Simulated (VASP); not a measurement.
# Sc3CoC4 (w002) (Immm) in VASP: single point with PBEsol

Aim: the single point of Sc3CoC4 (w002) with PBEsol.

Everything below comes from runs of VASP 6.6.1. Logs are shortened: lines on timing, memory, paths and dates and some standing lists are left out, and cuts for length are marked.

**1. Starting point**

Symmetry: Immm, No. 71, orthorhombic system. Conventional cell: a = 3.393 Å, b = 4.369 Å, c = 11.985 Å, α = 90.00°, β = 90.00°, γ = 90.00°. Sc (site symmetry mmm) has 8 C at 2.38 Å as nearest neighbours. Sc (site symmetry mm2) has 6 C at 2.36 Å as nearest neighbours. Co (site symmetry mmm) has 4 C at 2.09 Å as nearest neighbours. C (site symmetry m) has 1 C at 1.45 Å as nearest neighbours.

**2. Single point, PBEsol**

INCAR

```
SYSTEM = Sc3CoC4
ALGO = Fast
EDIFF = 1E-7
ENCUT = 520
GGA = PS
ISIF = 2
ISMEAR = 0
LASPH = .TRUE.
LCHARG = .FALSE.
LREAL = .FALSE.
LWAVE = .FALSE.
NBANDS = 39
NELM = 100
PREC = Accurate
SIGMA = 0.1
```

KPOINTS

```
k-points
0
G
  6 6 6
  0 0 0
```

POSCAR

```
Sc3CoC4
1.0
   -1.6967500000      2.1843500000      5.9925500000
    1.6967500000     -2.1843500000      5.9925500000
    1.6967500000      2.1843500000     -5.9925500000
Sc Co C
3 1 4
Direct
    0.5000000000      0.0000000000      0.5000000000
    0.8119580000      0.8119580000      0.0000000000
    0.1880420000      0.1880420000      0.0000000000
    0.0000000000      0.5000000000      0.5000000000
    0.4584000000      0.6248000000      0.8336000000
    0.7912000000      0.6248000000      0.1664000000
    0.5416000000      0.3752000000      0.1664000000
    0.2088000000      0.3752000000      0.8336000000
```

Potentials or basis: VASP PAW PBE potentials, release 64 (Sc_sv, Co, C).

The run is started by

```
$ cat potpaw_PBE.64/Sc_sv/POTCAR potpaw_PBE.64/Co/POTCAR potpaw_PBE.64/C/POTCAR > POTCAR
$ mpirun -np 1 vasp_std > vasp.out
```

OUTCAR:

```text
SYSTEM = Sc3CoC4
   EDIFF = 1E-7
   ENCUT = 520
   GGA = PS
   ISIF = 2
   ISMEAR = 0
   LASPH = .TRUE.
   LREAL = .FALSE.
   NELM = 100
   PREC = Accurate

 ion  position               nearest neighbor table
   1  0.500  0.000  0.500-   6 2.38   5 2.38   7 2.38   6 2.38   8 2.38   5 2.38   7 2.38   8 2.38
                             4 2.77   4 2.77   4 2.77   4 2.77   3 3.14   2 3.14   2 3.14   3 3.14
   2  0.812  0.812  0.000-   6 2.36   5 2.36   8 2.36   7 2.36   8 2.36   7 2.36   4 2.82   4 2.82
                             1 3.14   1 3.14   3 3.14   3 3.14   3 3.14   3 3.14
   3  0.188  0.188  0.000-   8 2.36   7 2.36   5 2.36   6 2.36   5 2.36   6 2.36   4 2.82   4 2.82
                             1 3.14   1 3.14   2 3.14   2 3.14   2 3.14   2 3.14
   4  0.000  0.500  0.500-   5 2.09   6 2.09   7 2.09   8 2.09   1 2.77   1 2.77   1 2.77   1 2.77
                             3 2.82   2 2.82   2 2.82   3 2.82
   5  0.458  0.625  0.834-   6 1.45   4 2.09   2 2.36   3 2.36   3 2.36   1 2.38   1 2.38
   6  0.791  0.625  0.166-   5 1.45   4 2.09   2 2.36   3 2.36   3 2.36   1 2.38   1 2.38
   7  0.542  0.375  0.166-   8 1.45   4 2.09   3 2.36   2 2.36   2 2.36   1 2.38   1 2.38
   8  0.209  0.375  0.834-   7 1.45   4 2.09   3 2.36   2 2.36   2 2.36   1 2.38   1 2.38

  LATTYP: Found a body centered orthorhombic cell.
 ALAT       =     3.3935000000
 B/A-ratio  =     1.2873729188
 C/A-ratio  =     3.5317813467

  Lattice vectors:

 A1 = (  -1.6967500000,   2.1843500000,   5.9925500000)
 A2 = (   1.6967500000,  -2.1843500000,   5.9925500000)
 A3 = (   1.6967500000,   2.1843500000,  -5.9925500000)

Analysis of symmetry for initial positions (statically):
=====================================================================
 Subroutine PRICEL returns:
 Original cell was already a primitive cell.

 Routine SETGRP: Setting up the symmetry group for a
 body centered orthorhombic supercell.

 Subroutine GETGRP returns: Found  8 space group operations
 (whereof  8 operations were pure point group operations)
 out of a pool of  8 trial point group operations.

The static configuration has the point symmetry D_2h.

Analysis of symmetry for dynamics (positions and initial velocities):
=====================================================================
 Subroutine PRICEL returns:
 Original cell was already a primitive cell.

 Routine SETGRP: Setting up the symmetry group for a
 body centered orthorhombic supercell.

 Subroutine GETGRP returns: Found  8 space group operations
 (whereof  8 operations were pure point group operations)
 out of a pool of  8 trial point group operations.

The dynamic configuration has the point symmetry D_2h.

 Subroutine INISYM returns: Found  8 space group operations
 (whereof  8 operations are pure point group operations),
 and found     1 'primitive' translations

----------------------------------------------------------------------------------------

                                     Primitive cell

  volume of cell :      88.8407

  direct lattice vectors                    reciprocal lattice vectors
    -1.696750000  2.184350000  5.992550000     0.000000000  0.228901046  0.083436934
     1.696750000 -2.184350000  5.992550000     0.294681008  0.000000000  0.083436934
     1.696750000  2.184350000 -5.992550000     0.294681008  0.228901046  0.000000000

  length of vectors
     6.600075832  6.600075832  6.600075832     0.243633764  0.306265601  0.373138828

  position of ions in fractional coordinates (direct lattice)
     0.500000000  0.000000000  0.500000000
     0.811958000  0.811958000  0.000000000
     0.188042000  0.188042000  0.000000000
     0.000000000  0.500000000  0.500000000
     0.458400000  0.624800000  0.833600000
     0.791200000  0.624800000  0.166400000
     0.541600000  0.375200000  0.166400000
     0.208800000  0.375200000  0.833600000

  ion indices of the primitive-cell ions
   primitive index   ion index
                 1           1
                 2           2
                 3           3
                 4           4
                 5           5
                 6           6
                 7           7
                 8           8

----------------------------------------------------------------------------------------

 KPOINTS: k-points

Automatic generation of k-mesh.
 Grid dimensions read from file:
 generate k-points for:    6    6    6

 Generating k-lattice:

  Cartesian coordinates                     Fractional coordinates (reciprocal lattice)
     0.000000000  0.038150174  0.013906156     0.166666667  0.000000000  0.000000000
     0.049113501  0.000000000  0.013906156     0.000000000  0.166666667 -0.000000000
     0.049113501  0.038150174  0.000000000     0.000000000 -0.000000000  0.166666667

  Length of vectors
     0.040605627  0.051044267  0.062189805

  Shift w.r.t. Gamma in fractional coordinates (k-lattice)
     0.000000000  0.000000000  0.000000000

 Subroutine IBZKPT returns following result:
 ===========================================

 Found     46 irreducible k-points:

 Following reciprocal coordinates:
            Coordinates               Weight
  0.000000  0.000000  0.000000      1.000000
  0.166667 -0.000000  0.000000      4.000000
  0.333333  0.000000 -0.000000      4.000000
  0.500000  0.000000 -0.000000      2.000000
  0.000000  0.166667  0.000000      4.000000
  0.166667  0.166667  0.000000      8.000000
[... 16 lines left out ...]
 -0.166667  0.166667  0.166667      2.000000
  0.166667  0.333333  0.166667      4.000000
 [... further k-points ...]
   k-points           NKPTS =     46   k-points in BZ     NKDIM =     46   number of bands    NBANDS=     39
   number of dos      NEDOS =    301   number of ions     NIONS =      8
   total plane-waves  NPLWV = 125000
   dimension x,y,z NGX =    50 NGY =   50 NGZ =   50
   dimension x,y,z NGXF=   100 NGYF=  100 NGZF=  100
   ions per type =               3   1   4
   NGX,Y,Z   is equivalent  to a cutoff of  12.59, 12.59, 12.59 a.u.
   NGXF,Y,Z  is equivalent  to a cutoff of  25.19, 25.19, 25.19 a.u.
 SYSTEM =  Sc3CoC4
   PREC   = accura    normal or accurate (medium, high low for compatibility)
   ISTART =      0    job   : 0-new  1-cont  2-samecut
   ICHARG =      2    charge: 1-file 2-atom 10-const
   ISPIN  =      1    spin polarized calculation?
   LNONCOLLINEAR =      F non collinear calculations
   LSORBIT =      F    spin-orbit coupling
   LASPH  =      T    aspherical Exc in radial PAW
   ENCUT  =  520.0 eV  38.22 Ry    6.18 a.u.  12.27 12.27 12.27*2*pi/ulx,y,z
   NELM   =    100;   NELMIN=  2; NELMDL= -5     # of ELM steps
   EDIFF  = 0.1E-06   stopping-criterion for ELM
   LREAL  =      F    real-space projection
   EDIFFG = 0.1E-05   stopping-criterion for IOM
   NSW    =      0    number of steps for IOM
   IBRION =     -1    ionic relax: 0-MD 1-quasi-New 2-CG
   NFREE  =      0    steps in history (QN), initial steepest desc. (CG)
   ISIF   =      2    stress and relaxation
   ISYM   =      2    0-nonsym 1-usesym 2-fastsym
   POTIM  = 0.5000    time-step for ionic-motion
   TEBEG  =    0.0;   TEEND  =   0.0 temperature during run
   PSTRESS=    0.0 pullay stress
   NELECT =      58.0000    total number of electrons
   NUPDOWN=      -1.0000    fix difference up-down
   EMIN   =  10.00;   EMAX   =-10.00  energy-range for DOS
   EFERMI =   0.00;   METHOD = LEGACY
   ISMEAR =     0;   SIGMA  =   0.10  broadening in eV -4-tet -1-fermi 0-gaus
   EFERMI_NEDOS =   21; number of points for ismear=-14 and -15
   IALGO  =     68    algorithm
   IMIX   =      4    mixing-type and parameters
     AMIX     =   0.40;   BMIX     =  1.00
     AMIX_MAG =   1.60;   BMIX_MAG =  1.00
  volume/ion in A,a.u.               =      11.11        74.94
  Fermi-wavevector in a.u.,A,eV,Ry     =   1.420192  2.683773 27.442188  2.016944
  Thomas-Fermi vector in A             =   2.541133
   LORBIT       =      0    0 simple, 1 ext, 2 COOP (PROOUT), +10 PAW based schemes
   GGA     = PS    functional components
   LHFCALC =     F    Hartree Fock is set to
   AEXX    =    0.0000 exact exchange contribution
   IVDW    =     0    specifies the selected vdW correction
   LEPSILON=     F    determine dielectric tensor
   LRPA    =     F    only Hartree local field effects (RPA)
 non-spin polarized calculation
 RMM-DIIS sequential band-by-band and
 Gauss-broadening in eV      SIGMA  =   0.10
  energy-cutoff  :      520.00
  volume of cell :       88.84
 maximum number of plane-waves:      2424
 NGX is ok and might be reduce to    50
   NGX = 25   NGY = 25   NGZ = 25

 number of electron      58.0000001 magnetization

 Free energy of the ion-electron system (eV)
  ---------------------------------------------------
  ext. energy  EPLUGINS =         0.00000000
  ---------------------------------------------------
  free energy    TOTEN  =       -70.29867025 eV

  energy without entropy =      -70.27524745  energy(sigma->0) =      -70.28695885

 E-fermi :   6.7260     XC(G=0): -12.1435

 val. band max:        6.7221486987   @ k =  -0.3333   0.3333   0.0000
 cond. band min:       6.7316557173   @ k =  -0.3333  -0.3333   0.3333
 fundamental gap:      0.0095070186
 Fermi energy:         6.7260422799

 k-point     1 :       0.0000    0.0000    0.0000
  band No.  band energies     occupation
      1     -41.8116      2.00000
      2     -41.7326      2.00000
      3     -41.6907      2.00000
      4     -20.7523      2.00000
      5     -20.7395      2.00000
      6     -20.5854      2.00000
[... 31 lines left out ...]
     38      10.9787      0.00000
     39      11.1598      0.00000

 k-point     2 :       0.1667   -0.0000    0.0000
  band No.  band energies     occupation
      1     -41.8051      2.00000
      2     -41.7380      2.00000
      3     -41.6915      2.00000
      4     -20.8301      2.00000
      5     -20.6512      2.00000
      6     -20.6305      2.00000
[... 31 lines left out ...]
     38      10.7704      0.00000
     39      12.1893      0.00000

 k-point     3 :       0.3333    0.0000   -0.0000
  band No.  band energies     occupation
      1     -41.7884      2.00000
      2     -41.7511      2.00000
      3     -41.6943      2.00000
      4     -20.8517      2.00000
      5     -20.7082      2.00000
      6     -20.5618      2.00000
[... 31 lines left out ...]
     38      10.7366      0.00000
     39      11.0133      0.00000

 k-point     4 :       0.5000    0.0000   -0.0000
  band No.  band energies     occupation
      1     -41.7687      2.00000
      2     -41.7684      2.00000
      3     -41.6964      2.00000
      4     -20.8423      2.00000
      5     -20.7174      2.00000
      6     -20.6117      2.00000
[... 31 lines left out ...]
     38      10.7028      0.00000
     39      10.7210      0.00000
[... 754 lines left out ...]
     38      10.4902      0.00000
     39      10.9342      0.00000

 k-point    23 :      -0.1667    0.1667    0.1667
  band No.  band energies     occupation
      1     -41.7827      2.00000
      2     -41.7395      2.00000
      3     -41.6768      2.00000
      4     -20.7679      2.00000
      5     -20.7494      2.00000
      6     -20.6538      2.00000
[... 31 lines left out ...]
     38      11.0888      0.00000
     39      11.2315      0.00000

 k-point    24 :       0.1667    0.3333    0.1667
  band No.  band energies     occupation
      1     -41.7557      2.00000
      2     -41.7536      2.00000
      3     -41.6770      2.00000
      4     -20.8221      2.00000
      5     -20.7944      2.00000
      6     -20.7627      2.00000
[... 31 lines left out ...]
     38      10.7634      0.00000
     39      10.9404      0.00000

 [... further k-points ...]

------------------------ aborting loop because EDIFF is reached ----------------------------------------

  FORCE on cell =-STRESS in cart. coord.  units (eV):
  Direction    XX          YY          ZZ          XY          YZ          ZX
  --------------------------------------------------------------------------------------
  -------------------------------------------------------------------------------------
  Total       -1.7752659     -3.6049897     -3.2471258      0.0000000      0.0000000      0.0000000
  in kB      -32.0156445    -65.0133993    -58.5595797      0.0000000      0.0000000      0.0000000
  external PRESSURE =     -51.8628745 kB  Pullay stress =       0.0000000 kB

 VOLUME and BASIS-vectors are now :
 -----------------------------------------------------------------------------
  energy-cutoff  :      520.00
  volume of cell :       88.84
      direct lattice vectors                 reciprocal lattice vectors
    -1.696750000  2.184350000  5.992550000     0.000000000  0.228901046  0.083436934
     1.696750000 -2.184350000  5.992550000     0.294681008  0.000000000  0.083436934
     1.696750000  2.184350000 -5.992550000     0.294681008  0.228901046  0.000000000

 POSITION                                       TOTAL-FORCE (eV/Angst)
 -----------------------------------------------------------------------------------
      0.00000      2.18435      0.00000         0.000000     -0.000000      0.000000
      0.00000      0.00000      9.73140        -0.000000     -0.000000      0.078283
      0.00000      0.00000      2.25370         0.000000     -0.000000     -0.078283
      1.69675      0.00000      0.00000         0.000000     -0.000000      0.000000
      1.69675      1.45740      1.49574         0.000000     -0.033601     -0.272886
     -0.00000      0.72695      7.48829        -0.000000      0.033601     -0.272886
     -0.00000      0.72695      4.49681        -0.000000      0.033601      0.272886
      1.69675      1.45740     -1.49574         0.000000     -0.033601      0.272886
 -----------------------------------------------------------------------------------
    total drift:                                0.000000      0.000000     -0.000000

  FREE ENERGIE OF THE ION-ELECTRON SYSTEM (eV)
  ---------------------------------------------------
  free  energy   TOTEN  =       -70.2986702460 eV

  energy  without entropy=      -70.2752474471  energy(sigma->0) =      -70.28695885
```

It took 17 min on 1 thread of Intel Xeon Platinum 8375C at 2.90GHz (Ice Lake), shared host; peak memory 0.44 GiB.

Results:

* Free energy: -70.2987 eV
* Pressure: -5.2 GPa
* Largest force: 0.275 eV/Å
* Band gap on the k mesh: none (metal or under the smearing width)

Forces in eV/Å, atoms in the order of the input:
```
Sc   0.000  0.000  0.000
Sc   0.000  0.000  0.078
Sc   0.000  0.000 -0.078
Co   0.000  0.000  0.000
C    0.000 -0.034 -0.273
C    0.000  0.034 -0.273
C    0.000  0.034  0.273
C    0.000 -0.034  0.273
```

Caveat: the k mesh is coarse (spacing up to 0.39 Å⁻¹), so the values aren't converged; the PAW data sets were made with another functional, which shifts forces and pressure a little. Spin polarisation is off, so any magnetic state and its effect on volume and gap are missing.
